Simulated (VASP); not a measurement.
# MgCd3 (Pm-3m) in VASP: notebook

One crystal, MgCd3, is run at these levels: r2SCAN; tasks: single point, relaxation of cell and atoms.

Program: VASP 6.6.1. These are calculated values, not measurements. Logs are shortened: lines on timing, memory, paths and dates and some standing lists are left out, and cuts for length are marked.

**1. The crystal as given**

The structure is cubic, space group Pm-3m (No. 221). Conventional cell: a = 4.090 Å, b = 4.090 Å, c = 4.090 Å, α = 90.00°, β = 90.00°, γ = 90.00°. Around Mg (site symmetry m-3m) lie 12 Cd at 2.89 Å. Cd (site symmetry 4/mmm) is surrounded by 4 Mg at 2.89 Å and 8 Cd at 2.89 Å.

The cell comes from a database or a generator and needn't be the stable form of this composition.

**2. Single point, r2SCAN**

POSCAR reads:

```
MgCd3
1.0
    4.0898318119      0.0000000000      0.0000000000
    0.0000000000      4.0898318119      0.0000000000
    0.0000000000      0.0000000000      4.0898318119
Mg Cd
1 3
Direct
    0.0000000000      0.0000000000      0.0000000000
    0.5000000000      0.5000000000      0.0000000000
    0.5000000000      0.0000000000      0.5000000000
    0.0000000000      0.5000000000      0.5000000000
```

INCAR.step1 reads:

```
SYSTEM = MgCd3
PREC = Accurate
ENCUT = 520
ISMEAR = -1
SIGMA = 0.15
LREAL = .FALSE.
LASPH = .TRUE.
NELM = 100
NBANDS = 27
GGA = PE
ALGO = Normal
EDIFF = 1E-4
LWAVE = .TRUE.
LCHARG = .FALSE.
```

INCAR.step2 reads:

```
SYSTEM = MgCd3
PREC = Accurate
ENCUT = 520
EDIFF = 1E-6
ISMEAR = -1
SIGMA = 0.15
LREAL = .FALSE.
LASPH = .TRUE.
NELM = 100
ALGO = Normal
ISIF = 2
LWAVE = .FALSE.
LCHARG = .FALSE.
METAGGA = R2SCAN
LMIXTAU = .TRUE.
NBANDS = 27
ISTART = 1
```

KPOINTS reads:

```
Automatic mesh
0
G
  5 5 5
  0 0 0
```

Potentials or basis: VASP PAW PBE potentials, release 64 (Mg, Cd).

The run is started by

```bash
> cat potpaw_PBE.64/Mg/POTCAR potpaw_PBE.64/Cd/POTCAR > POTCAR
> cp INCAR.step1 INCAR
> mpirun -np 1 vasp_std > vasp.out
> cp INCAR.step2 INCAR
> mpirun -np 1 vasp_std > vasp.out
```

OUTCAR:

```text
SYSTEM = MgCd3
   PREC = Accurate
   ENCUT = 520
   EDIFF = 1E-6
   ISMEAR = -1
   LREAL = .FALSE.
   LASPH = .TRUE.
   NELM = 100
   ISIF = 2
   METAGGA = R2SCAN
   ISTART = 1

 ion  position               nearest neighbor table
   1  0.000  0.000  0.000-   2 2.89   3 2.89   4 2.89   3 2.89   4 2.89   2 2.89   4 2.89   4 2.89
                             2 2.89   3 2.89   3 2.89   2 2.89
   2  0.500  0.500  0.000-   1 2.89   3 2.89   4 2.89   3 2.89   4 2.89   1 2.89   3 2.89   3 2.89
                             1 2.89   4 2.89   4 2.89   1 2.89
   3  0.500  0.000  0.500-   1 2.89   2 2.89   4 2.89   1 2.89   2 2.89   2 2.89   4 2.89   2 2.89
                             1 2.89   4 2.89   1 2.89   4 2.89
   4  0.000  0.500  0.500-   1 2.89   2 2.89   3 2.89   1 2.89   2 2.89   1 2.89   3 2.89   1 2.89
                             2 2.89   3 2.89   2 2.89   3 2.89

  LATTYP: Found a simple cubic cell.
 ALAT       =     4.0898318119

  Lattice vectors:

 A1 = (   4.0898318119,   0.0000000000,   0.0000000000)
 A2 = (   0.0000000000,   4.0898318119,   0.0000000000)
 A3 = (   0.0000000000,   0.0000000000,   4.0898318119)

Analysis of symmetry for initial positions (statically):
=====================================================================
 Subroutine PRICEL returns:
 Original cell was already a primitive cell.

 Routine SETGRP: Setting up the symmetry group for a
 simple cubic supercell.

 Subroutine GETGRP returns: Found 48 space group operations
 (whereof 48 operations were pure point group operations)
 out of a pool of 48 trial point group operations.

The static configuration has the point symmetry O_h .

Analysis of symmetry for dynamics (positions and initial velocities):
=====================================================================
 Subroutine PRICEL returns:
 Original cell was already a primitive cell.

 Routine SETGRP: Setting up the symmetry group for a
 simple cubic supercell.

 Subroutine GETGRP returns: Found 48 space group operations
 (whereof 48 operations were pure point group operations)
 out of a pool of 48 trial point group operations.

The dynamic configuration has the point symmetry O_h .

 Subroutine INISYM returns: Found 48 space group operations
 (whereof 48 operations are pure point group operations),
 and found     1 'primitive' translations

----------------------------------------------------------------------------------------

                                     Primitive cell
[... 79 lines left out ...]
   NELM   =    100;   NELMIN=  2; NELMDL=  0     # of ELM steps
   EDIFF  = 0.1E-05   stopping-criterion for ELM
   LREAL  =      F    real-space projection
   EDIFFG = 0.1E-04   stopping-criterion for IOM
   NSW    =      0    number of steps for IOM
   IBRION =     -1    ionic relax: 0-MD 1-quasi-New 2-CG
   NFREE  =      0    steps in history (QN), initial steepest desc. (CG)
   ISIF   =      2    stress and relaxation
   ISYM   =      2    0-nonsym 1-usesym 2-fastsym
   POTIM  = 0.5000    time-step for ionic-motion
   TEBEG  =    0.0;   TEEND  =   0.0 temperature during run
   PSTRESS=    0.0 pullay stress
   NELECT =      38.0000    total number of electrons
   NUPDOWN=      -1.0000    fix difference up-down
   EMIN   =  10.00;   EMAX   =-10.00  energy-range for DOS
   EFERMI =   0.00;   METHOD = LEGACY
   ISMEAR =    -1;   SIGMA  =   0.15  broadening in eV -4-tet -1-fermi 0-gaus
   EFERMI_NEDOS =   21; number of points for ismear=-14 and -15
   IALGO  =     38    algorithm
   IMIX   =      4    mixing-type and parameters
     AMIX     =   0.40;   BMIX     =  1.00
     AMIX_MAG =   1.60;   BMIX_MAG =  1.00
  volume/ion in A,a.u.               =      17.10       115.41
  Fermi-wavevector in a.u.,A,eV,Ry     =   1.345749  2.543096 24.640683  1.811039
  Thomas-Fermi vector in A             =   2.473636
   LORBIT       =      0    0 simple, 1 ext, 2 COOP (PROOUT), +10 PAW based schemes
   METAGGA = R2SCAN    functional components
   LHFCALC =     F    Hartree Fock is set to
   AEXX    =    0.0000 exact exchange contribution
   IVDW    =     0    specifies the selected vdW correction
   LEPSILON=     F    determine dielectric tensor
   LRPA    =     F    only Hartree local field effects (RPA)
 non-spin polarized calculation
  energy-cutoff  :      520.00
  volume of cell :       68.41
 maximum number of plane-waves:      1861
   NGX = 15   NGY = 15   NGZ = 15

 number of electron      37.9999981 magnetization

 Free energy of the ion-electron system (eV)
  ---------------------------------------------------
  ext. energy  EPLUGINS =         0.00000000
  ---------------------------------------------------
  free energy    TOTEN  =       -63.85308478 eV

  energy without entropy =      -63.74266747  energy(sigma->0) =      -63.79787613

 E-fermi :   4.9670     XC(G=0): -12.5487

 val. band max:        4.9650082305   @ k =   0.4000   0.4000   0.2000
 cond. band min:       5.1504764408   @ k =   0.4000   0.2000   0.0000
 fundamental gap:      0.1854682103
 Fermi energy:         4.9670281483

 k-point     1 :       0.0000    0.0000    0.0000
  band No.  band energies     occupation
      1      -6.6463      2.00000
      2      -6.3489      2.00000
      3      -6.3489      2.00000
      4      -6.3489      2.00000
      5      -6.0142      2.00000
      6      -6.0142      2.00000
[... 289 lines left out ...]
     26      17.3975      0.00000
     27      18.6235      0.00000

------------------------ aborting loop because EDIFF is reached ----------------------------------------

  FORCE on cell =-STRESS in cart. coord.  units (eV):
  Direction    XX          YY          ZZ          XY          YZ          ZX
  --------------------------------------------------------------------------------------
  -------------------------------------------------------------------------------------
  Total        8.7452959      8.7452959      8.7452959      0.0000000     -0.0000000     -0.0000000
  in kB      204.8182944    204.8182944    204.8182944      0.0000000     -0.0000000     -0.0000000
  external PRESSURE =     204.8182944 kB  Pullay stress =       0.0000000 kB

 VOLUME and BASIS-vectors are now :
 -----------------------------------------------------------------------------
  energy-cutoff  :      520.00
  volume of cell :       68.41
      direct lattice vectors                 reciprocal lattice vectors
     4.089831812  0.000000000  0.000000000     0.244508832  0.000000000  0.000000000
     0.000000000  4.089831812  0.000000000     0.000000000  0.244508832  0.000000000
     0.000000000  0.000000000  4.089831812     0.000000000  0.000000000  0.244508832

 POSITION                                       TOTAL-FORCE (eV/Angst)
 -----------------------------------------------------------------------------------
      0.00000      0.00000      0.00000         0.000000      0.000000      0.000000
      2.04492      2.04492      0.00000         0.000000      0.000000      0.000000
      2.04492      0.00000      2.04492         0.000000      0.000000      0.000000
      0.00000      2.04492      2.04492         0.000000      0.000000      0.000000
 -----------------------------------------------------------------------------------
    total drift:                                0.000000      0.000000     -0.000000

  FREE ENERGIE OF THE ION-ELECTRON SYSTEM (eV)
  ---------------------------------------------------
  free  energy   TOTEN  =       -63.8530847847 eV

  energy  without entropy=      -63.7426674729  energy(sigma->0) =      -63.79787613
```

Run time: 73 s. Hardware: 1 thread of Intel Xeon Platinum 8488C (Sapphire Rapids), shared host; peak memory 0.17 GiB.

What came out:

```
Free energy            : -63.8531 eV
Pressure               : 20.5 GPa
Band gap on the k mesh : none (metal or under the smearing width)
```

Levels at points of the mesh, in eV from the Fermi level:
```
           k point  band 17  band 18  band 19  band 20  band 21  band 22
(0.00, 0.00, 0.00)    -1.56    -1.56    -1.56     1.43     1.43     3.74
```

Caveat: so large a pressure means that the cell lies far from this level's equilibrium, or that cutoff or potentials fall short; the potentials were made for another functional, which shifts forces and pressure.

**3. Relaxation of cell and atoms, r2SCAN, target pressure 20 GPa, at which the enthalpy is minimised**

This run uses another cell than the first one, of 21.22 Å³/atom, 1.241 times its volume.

POSCAR reads:

```
MgCd3
1.0
    4.3949820000      0.0000000000      0.0000000000
    0.0000000000      4.3949820000      0.0000000000
    0.0000000000      0.0000000000      4.3949820000
Mg Cd
1 3
Direct
    0.0000000000      0.0000000000      0.0000000000
    0.5000000000      0.5000000000      0.0000000000
    0.5000000000      0.0000000000      0.5000000000
    0.0000000000      0.5000000000      0.5000000000
```

INCAR.step1 reads:

```
PREC = Accurate
ENCUT = 600
ISMEAR = -1
SIGMA = 0.15
LREAL = F
LASPH = T
NELM = 100
GGA = PE
ALGO = Normal
EDIFF = 1E-4
LWAVE = T
LCHARG = F
```

INCAR.step2 reads:

```
PREC = Accurate
ENCUT = 600
EDIFF = 1E-6
ISMEAR = -1
SIGMA = 0.15
LREAL = F
LASPH = T
NELM = 100
ALGO = Normal
ISIF = 3
LWAVE = F
LCHARG = F
METAGGA = R2SCAN
LMIXTAU = T
IBRION = 2
NSW = 80
EDIFFG = -0.01
PSTRESS = 200.0
ISTART = 1
```

KPOINTS reads:

```
Automatic mesh
0
Gamma
  5 5 5
```

Potentials or basis: VASP PAW PBE potentials, release 64 (Mg, Cd).

The run is started by

```bash
> cat potpaw_PBE.64/Mg/POTCAR potpaw_PBE.64/Cd/POTCAR > POTCAR
> cp INCAR.step1 INCAR
> mpirun -np 1 vasp_std > vasp.out
> cp INCAR.step2 INCAR
> mpirun -np 1 vasp_std > vasp.out
```

Run time: 7.5 min. Hardware: 1 thread of Intel Xeon Platinum 8488C (Sapphire Rapids), shared host; peak memory 0.24 GiB.

The run converged. Its results:

| Property | Result |
| --- | --- |
| Free energy | -63.8880 eV |
| Relaxed volume | 17.15 Å³/atom |
| Relaxed cell | a = 4.094 Å, b = 4.094 Å, c = 4.094 Å, α = 90.00°, β = 90.00°, γ = 90.00° |
| Space group after relaxing (to 0.05 Å) | Pm-3m (No. 221) |
| Energy change on relaxing (the enthalpy is what falls) | +205.2 meV/atom |
| Ionic steps | 7 |
| Pressure after relaxing | 20.0 GPa |
| Band gap on the k mesh | none (metal or under the smearing width) |

Step by step:
| step | energy change (eV) | largest force (eV/Å) | pressure (GPa) | volume (Å³) |
| --- | --- | --- | --- | --- |
| 1 | 0.0000 | 0.0000 | 0.07 | 84.89 |
| 2 | 3.7326 | 0.0000 | 63.40 | 56.41 |
| 3 | 0.7556 | 0.0000 | 18.90 | 69.15 |
| 4 | 0.8051 | 0.0000 | 19.74 | 68.74 |
| 5 | 0.8426 | 0.0000 | 20.38 | 68.44 |
| 6 | 0.7971 | 0.0000 | 19.61 | 68.81 |
| 7 | 0.8207 | 0.0000 | 20.02 | 68.62 |

Final structure:
```
Mg Cd
1.0
     4.09396    0.00000    0.00000
     0.00000    4.09396    0.00000
     0.00000    0.00000    4.09396
Mg Cd
1 3
Direct
  0.00000 0.00000 0.00000
  0.50000 0.50000 0.00000
  0.50000 0.00000 0.50000
  0.00000 0.50000 0.50000
```

Levels at points of the mesh, in eV from the Fermi level:
| k point | band 17 | band 18 | band 19 | band 20 | band 21 | band 22 |
| --- | --- | --- | --- | --- | --- | --- |
| (0.00, 0.00, 0.00) | -1.55 | -1.55 | -1.55 | 1.42 | 1.42 | 3.73 |

Caveat: the cell is relaxed towards a set pressure, so the enthalpy falls and the energy may rise; the volume moved by over 15 % at a fixed basis, so the end points are rough; the PAW data sets were made with another functional, which shifts forces and pressure a little.
